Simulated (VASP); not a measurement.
# Band-edge properties of AlAs (F-43m), part 7 of 7

Aim: the gap of AlAs, the masses at its band edges and their response to strain. The start is a cell from a database of measured crystal structures.

VASP 6.6.1, plane waves and PAW; the level of theory is named at each step.

So far, least gap on mesh and path (eV): step 3 (bands on a dense mesh) 1.32; step 8 (k-mesh 8×8×8, points per path segment 16) 1.32; step 10 (k-mesh 8×8×8, points per path segment 16, strain hydrostatic …) 1.29; step 14 (k-mesh 8×8×8, points per path segment 16, strain along x -0.5 %) 1.28; step 16 (k-mesh 8×8×8, points per path segment 16, strain along x 0.5 %) 1.31.

### Step 19. Bands with HSE06

This step: HSE06; plane waves and PAW (Al, As) (VASP 6.6.1).

A quarter of screened exact exchange corrects much of the semilocal gap error; its cost forces a coarser mesh.

INCAR

```
SYSTEM = AlAs
PREC = Accurate
ENCUT = 400
EDIFF = 1E-06
NELM = 100
ISMEAR = 0
SIGMA = 0.02
LREAL = .FALSE.
ALGO = Normal
LHFCALC = .TRUE.
AEXX = 0.25
GGA = PE
HFSCREEN = 0.2
LASPH = .TRUE.
NBANDS = 10
PRECFOCK = Fast
LORBIT = 11
LWAVE = .FALSE.
LCHARG = .FALSE.
KPAR = 4
ISIF = 2
```

POSCAR

```
AlAs
1.0
    0.0000000000      2.8304000000      2.8304000000
    2.8304000000      0.0000000000      2.8304000000
    2.8304000000      2.8304000000      0.0000000000
Al As
1 1
Direct
    0.0000000000      0.0000000000      0.0000000000
    0.2500000000      0.2500000000      0.2500000000
```

KPOINTS

```
Automatic mesh
0
Gamma
4 4 4
0 0 0
```

KPOINTS_OPT

```
Line mode
8
Line-mode
Reciprocal
  0.00000000   0.00000000   0.00000000 GAMMA
  0.50000000   0.00000000   0.50000000 X

  0.50000000   0.00000000   0.50000000 X
  0.50000000   0.25000000   0.75000000 W

  0.50000000   0.25000000   0.75000000 W
  0.37500000   0.37500000   0.75000000 K

  0.37500000   0.37500000   0.75000000 K
  0.00000000   0.00000000   0.00000000 GAMMA

  0.00000000   0.00000000   0.00000000 GAMMA
  0.50000000   0.50000000   0.50000000 L

  0.50000000   0.50000000   0.50000000 L
  0.62500000   0.25000000   0.62500000 U

  0.62500000   0.25000000   0.62500000 U
  0.50000000   0.25000000   0.75000000 W

  0.50000000   0.25000000   0.75000000 W
  0.50000000   0.50000000   0.50000000 L

  0.50000000   0.50000000   0.50000000 L
  0.37500000   0.37500000   0.75000000 K

  0.62500000   0.25000000   0.62500000 U
  0.50000000   0.00000000   0.50000000 X
```

The projector-augmented-wave data sets are Al and As (PBE family, release 64).

The run starts from files that an earlier step left in the folder.

Run with:

```
$ mpirun -np 4 vasp_std
```

What it wrote:

```text
[banner, memory and clock lines left out]
running    4 mpi-ranks, on    1 nodes
 distrk:  each k-point on    1 cores,    4 groups
 distr:  one band on    1 cores,    1 groups

 POSCAR found type information on POSCAR AlAs
 POSCAR found :  2 types and       2 ions
 LDA part: xc-table for (Slater+PW92), standard interpolation
 found WAVECAR, reading the header
 POSCAR, INCAR and KPOINTS ok, starting setup
 FFT: planning ... GRIDC
 FFT: planning ... GRID_SOFT
 FFT: planning ... GRID
 reading WAVECAR
 the WAVECAR file was read successfully
 initial charge from wavefunction
 entering main loop
       N       E                     dE             d eps       ncg     rms          rms(c)
DAV:   1    -0.108986933994E+02   -0.10899E+02   -0.72715E-01   212   0.505E+00    0.898E+00
DAV:   2    -0.109018265740E+02   -0.31332E-02   -0.65673E-03   176   0.516E-01    0.580E+00
DAV:   3    -0.109008877372E+02    0.93884E-03   -0.37051E-04   180   0.122E-01    0.347E+00
DAV:   4    -0.109005433246E+02    0.34441E-03   -0.12493E-04   170   0.598E-02    0.203E+00
DAV:   5    -0.109004276344E+02    0.11569E-03   -0.38735E-05   176   0.338E-02    0.117E+00
DAV:   6    -0.109003883227E+02    0.39312E-04   -0.11260E-05   178   0.193E-02    0.673E-01
DAV:   7    -0.109003751868E+02    0.13136E-04   -0.37598E-06   182   0.115E-02    0.383E-01
DAV:   8    -0.109003716451E+02    0.35417E-05   -0.11435E-06   114   0.672E-03    0.224E-01
DAV:   9    -0.109003705658E+02    0.10793E-05   -0.58207E-07    96   0.509E-03    0.127E-01
DAV:  10    -0.109003703058E+02    0.25997E-06   -0.24621E-07    88   0.340E-03
   1 F= -.10900370E+02 E0= -.10900370E+02  d E =-.595590E-16
 Start KPOINTS_OPT (optional k-point list driver)
k-point batch [1-8\80]
       N       E                     dE             ncg
DAV:   1     0.124305543709E+03   -0.79807E+03      160
DAV:   2    -0.527853157638E+02   -0.17709E+03      200
DAV:   3    -0.666189827904E+02   -0.13834E+02      226
DAV:   4    -0.667398084554E+02   -0.12083E+00      192
DAV:   5    -0.667412280644E+02   -0.14196E-02      206
DAV:   6    -0.667412470171E+02   -0.18953E-04      196
DAV:   7    -0.667412477453E+02   -0.72822E-06      204
[...]
k-point batch [73-80\80]
       N       E                     dE             ncg
DAV:   1     0.204159406764E+02   -0.21009E+04      160
DAV:   2    -0.123195095339E+03   -0.14361E+03      200
DAV:   3    -0.130779463251E+03   -0.75844E+01      236
DAV:   4    -0.130863209951E+03   -0.83747E-01      224
DAV:   5    -0.130863762270E+03   -0.55232E-03      228
DAV:   6    -0.130863773072E+03   -0.10802E-04      228
DAV:   7    -0.130863773489E+03   -0.41698E-06      200
```

The job ended after 1.7 min (4 MPI ranks of AMD EPYC 7R43, shared host; peak memory 0.86 GiB).

Parts of OUTCAR (step 19):

```text
   k-points           NKPTS =      8   k-points in BZ     NKDIM =     64   number of bands    NBANDS=     10

   NELECT =       8.0000    total number of electrons

  exchange ACFDT corr.  =         0.00000000  see jH, gK, PRB 81, 115126

 E-fermi :   3.5406

 k-point     1 :       0.0000    0.0000    0.0000
  band No.  band energies     occupation
      1      -9.6355      2.00000
      2       3.4313      2.00000
      3       3.4314      2.00000
      4       3.4314      2.00000
      5       6.4175      0.00000
      6       8.6017      0.00000
      7       8.6017      0.00000
      8       8.6017      0.00000
      9      13.3513      0.00000
    ...

  Total        0.2573666      0.2573666      0.2573666     -0.0000000      0.0000000     -0.0000000
  in kB        9.0926247      9.0926247      9.0926247     -0.0000000      0.0000000     -0.0000000
  external PRESSURE =       9.0926247 kB  Pullay stress =       0.0000000 kB

 POSITION                                       TOTAL-FORCE (eV/Angst)
 -----------------------------------------------------------------------------------
      0.00000      0.00000      0.00000         0.000000      0.000000      0.000000
      1.41520      1.41520      1.41520        -0.000000     -0.000000     -0.000000
 -----------------------------------------------------------------------------------
    total drift:                               -0.000001     -0.000001     -0.000001

  FREE ENERGIE OF THE ION-ELECTRON SYSTEM (eV)
  ---------------------------------------------------
  free  energy   TOTEN  =       -10.9003703058 eV

  energy  without entropy=      -10.9003703058  energy(sigma->0) =      -10.90037031

[... 7 parts as in an earlier step ...]

[... 9 further parts left out ...]
```

The k-mesh is coarse for exact exchange; levels may shift by about 0.1 eV on a finer one.

Numbers from this step:

| Property | Result |
| --- | --- |
| SCF cycles | 10 |
| free energy (TOTEN) | -10.90 eV |
| Fermi energy | 3.541 eV |
| pressure | 0.9093 GPa |
| least gap on mesh and path | 2.117 eV |
| least direct gap on mesh and path | 2.986 eV |

The electronic bands at the labelled points (eV, zero at the valence-band top; v1 is the highest filled band, c1 the lowest empty one):

```csv
point,v3,v2,v1,c1,c2,c3,c4
Γ,0.00,0.00,0.00,2.99,5.17,5.17,5.17
0.57 of the way,-3.98,-1.69,-1.69,3.05,4.26,8.50,8.50
X,-5.97,-2.38,-2.38,2.12,3.03,11.68,11.68
0.57 of the way,-5.76,-3.04,-2.81,3.52,4.51,8.82,9.54
W,-5.59,-3.44,-3.04,5.13,6.67,6.74,6.95
0.57 of the way,-5.65,-3.62,-2.38,3.69,5.95,8.01,8.68
K,-5.68,-3.70,-1.97,2.97,5.87,9.33,9.54
0.57 of the way,-3.42,-1.69,-0.33,4.59,5.56,5.89,6.87
Γ,0.00,0.00,0.00,2.99,5.17,5.17,5.17
0.43 of the way,-3.04,-0.42,-0.42,3.59,5.78,5.78,6.90
L,-6.12,-0.90,-0.90,2.96,5.57,5.57,8.73
0.43 of the way,-5.91,-2.33,-1.26,3.85,5.59,6.52,9.09
U,-5.68,-3.70,-1.97,2.97,5.87,9.33,9.54
0.43 of the way,-5.65,-3.62,-2.38,3.69,5.95,8.01,8.68
W,-5.59,-3.44,-3.04,5.13,6.67,6.74,6.95
0.57 of the way,-5.85,-2.57,-1.47,4.35,5.05,7.17,9.00
L,-6.12,-0.90,-0.90,2.96,5.57,5.57,8.73
0.43 of the way,-5.91,-2.33,-1.26,3.85,5.59,6.52,9.09
K,-5.68,-3.70,-1.97,2.97,5.87,9.33,9.54
jump to U,-5.68,-3.70,-1.97,2.97,5.87,9.33,9.54
0.57 of the way,-5.91,-2.82,-2.30,2.43,3.58,10.99,11.06
X,-5.97,-2.38,-2.38,2.12,3.03,11.68,11.68
```

Of the projections kept (Al, As), the largest for each band there; the rest of the weight can lie on other orbitals:

```csv
point,v3,v2,v1,c1,c2,c3,c4
Γ,As 0.92,As 0.92,As 0.92,As 0.61,Al 0.71,Al 0.71,Al 0.71
X,Al 0.55,As 0.77,As 0.77,As 0.57,Al 0.61,As 0.62,As 0.62
W,Al 0.58,As 0.80,As 0.73,As 0.98,As 0.58,Al 0.57,Al 0.52
K,Al 0.56,As 0.76,As 0.78,Al 0.50,As 0.64,As 0.63,As 0.52
Γ,As 0.92,As 0.92,As 0.92,As 0.61,Al 0.71,Al 0.71,Al 0.71
L,As 0.54,As 0.83,As 0.83,Al 0.56,Al 0.55,Al 0.55,As 0.87
```

The electronic bands as a text plot (rows in eV, shown from -6.1 to 5.2 only):

```
    4.9 |++ +        ++         +++               ++++
    4.5 |  + ++     +       +++                  +   +
    4.0 |          +   +   +   +            +         +   +
    3.5 | + +  +    +   + +     ++ ++++    + +  +          ++  +
    3.1 |+   ++ ++++     +        +    ++++   ++       +++   ++ +
    2.6 |      +                                               +
    2.1 |       +++                                             +
    1.6 |
    1.2 |
    0.7 |
    0.2 |*                        *
   -0.2 | *                   **** ***
   -0.7 | **                ** *** *  ****              *
   -1.2 |   *              *              ***         ** **
   -1.6 |  * **           *   *     *      * **      **    ***
   -2.1 |      **       **     *            *  *    *     *   **
   -2.6 |        ****  *    **                  *  * *         **
   -3.1 |   *       ***              *           **        *
   -3.5 |            ***** *  *              ********       ***
   -4.0 |    **           *           *
   -4.5 |                   **
   -4.9 |      *           *
   -5.4 |            ***  *            *      *  ****        *
   -5.9 |       *****   **              ****** **    ******** ***
         Γ       X    W  K        Γ      L     U  W     L   K|U X
```

At this level the gap is 2.12 eV.

### Step 20. What came out

* gap, PBEsol: 1.32 eV
* gap with spin-orbit coupling: 1.22 eV
* gap, HSE06 without spin-orbit coupling: 2.12 eV
* electron masses, over the table's valid entries, with spin-orbit coupling: 0.23 to 0.82 electron masses
* hole masses, over the table's valid entries, with spin-orbit coupling: 0.15 to 0.46 electron masses
* mean electronic dielectric constant: 9.52

What this shows: In this F-43m structure the PBEsol gap is 1.32 eV and indirect; the smallest direct gap is 1.98 eV. Spin-orbit coupling changes the gap by -97 meV on the same mesh. HSE06, on a coarser mesh, gives 2.12 eV, 0.80 eV more. Along x and y spin-orbit coupling splits an edge linearly in k, so no single mass describes it there; the table's values are means over the split pair. For the other bands and directions, the masses of the two step lengths differ by up to 3 %, so those bands are near parabolic there; other directions were not tested. The strain series leaves spin-orbit coupling out, which changes how the degenerate or nearly degenerate top splits under uniaxial strain, so those slopes would differ with it. Stretching all axes by 0.5 % moves the gap by +26 meV. Where a small direct gap sets a mass, a semilocal functional that makes the gap too small makes the mass too light; phonons, excitons and temperature are left out.

[Lines on the potential files, build, host, timing and source positions are cut from VASP's logs without a mark.]

[Logs are printed without paths, hosts, clocks, repeated set-up lines and the standing remarks that a program may print on its own settings, such as how far it seeks lower states.]

[Hosts, paths, dates, database ids (printed as entryN), source tags and the programs' standing remarks are cut or masked in the printed files.]

[In band tables of VASP the shares of atoms and orbitals are scaled to a sum of 1 inside the atoms' spheres.]

[Gaps and slopes under strain along one axis are those of the sampled path and mesh points; where strain splits equal valleys, another of them can be the edge.]
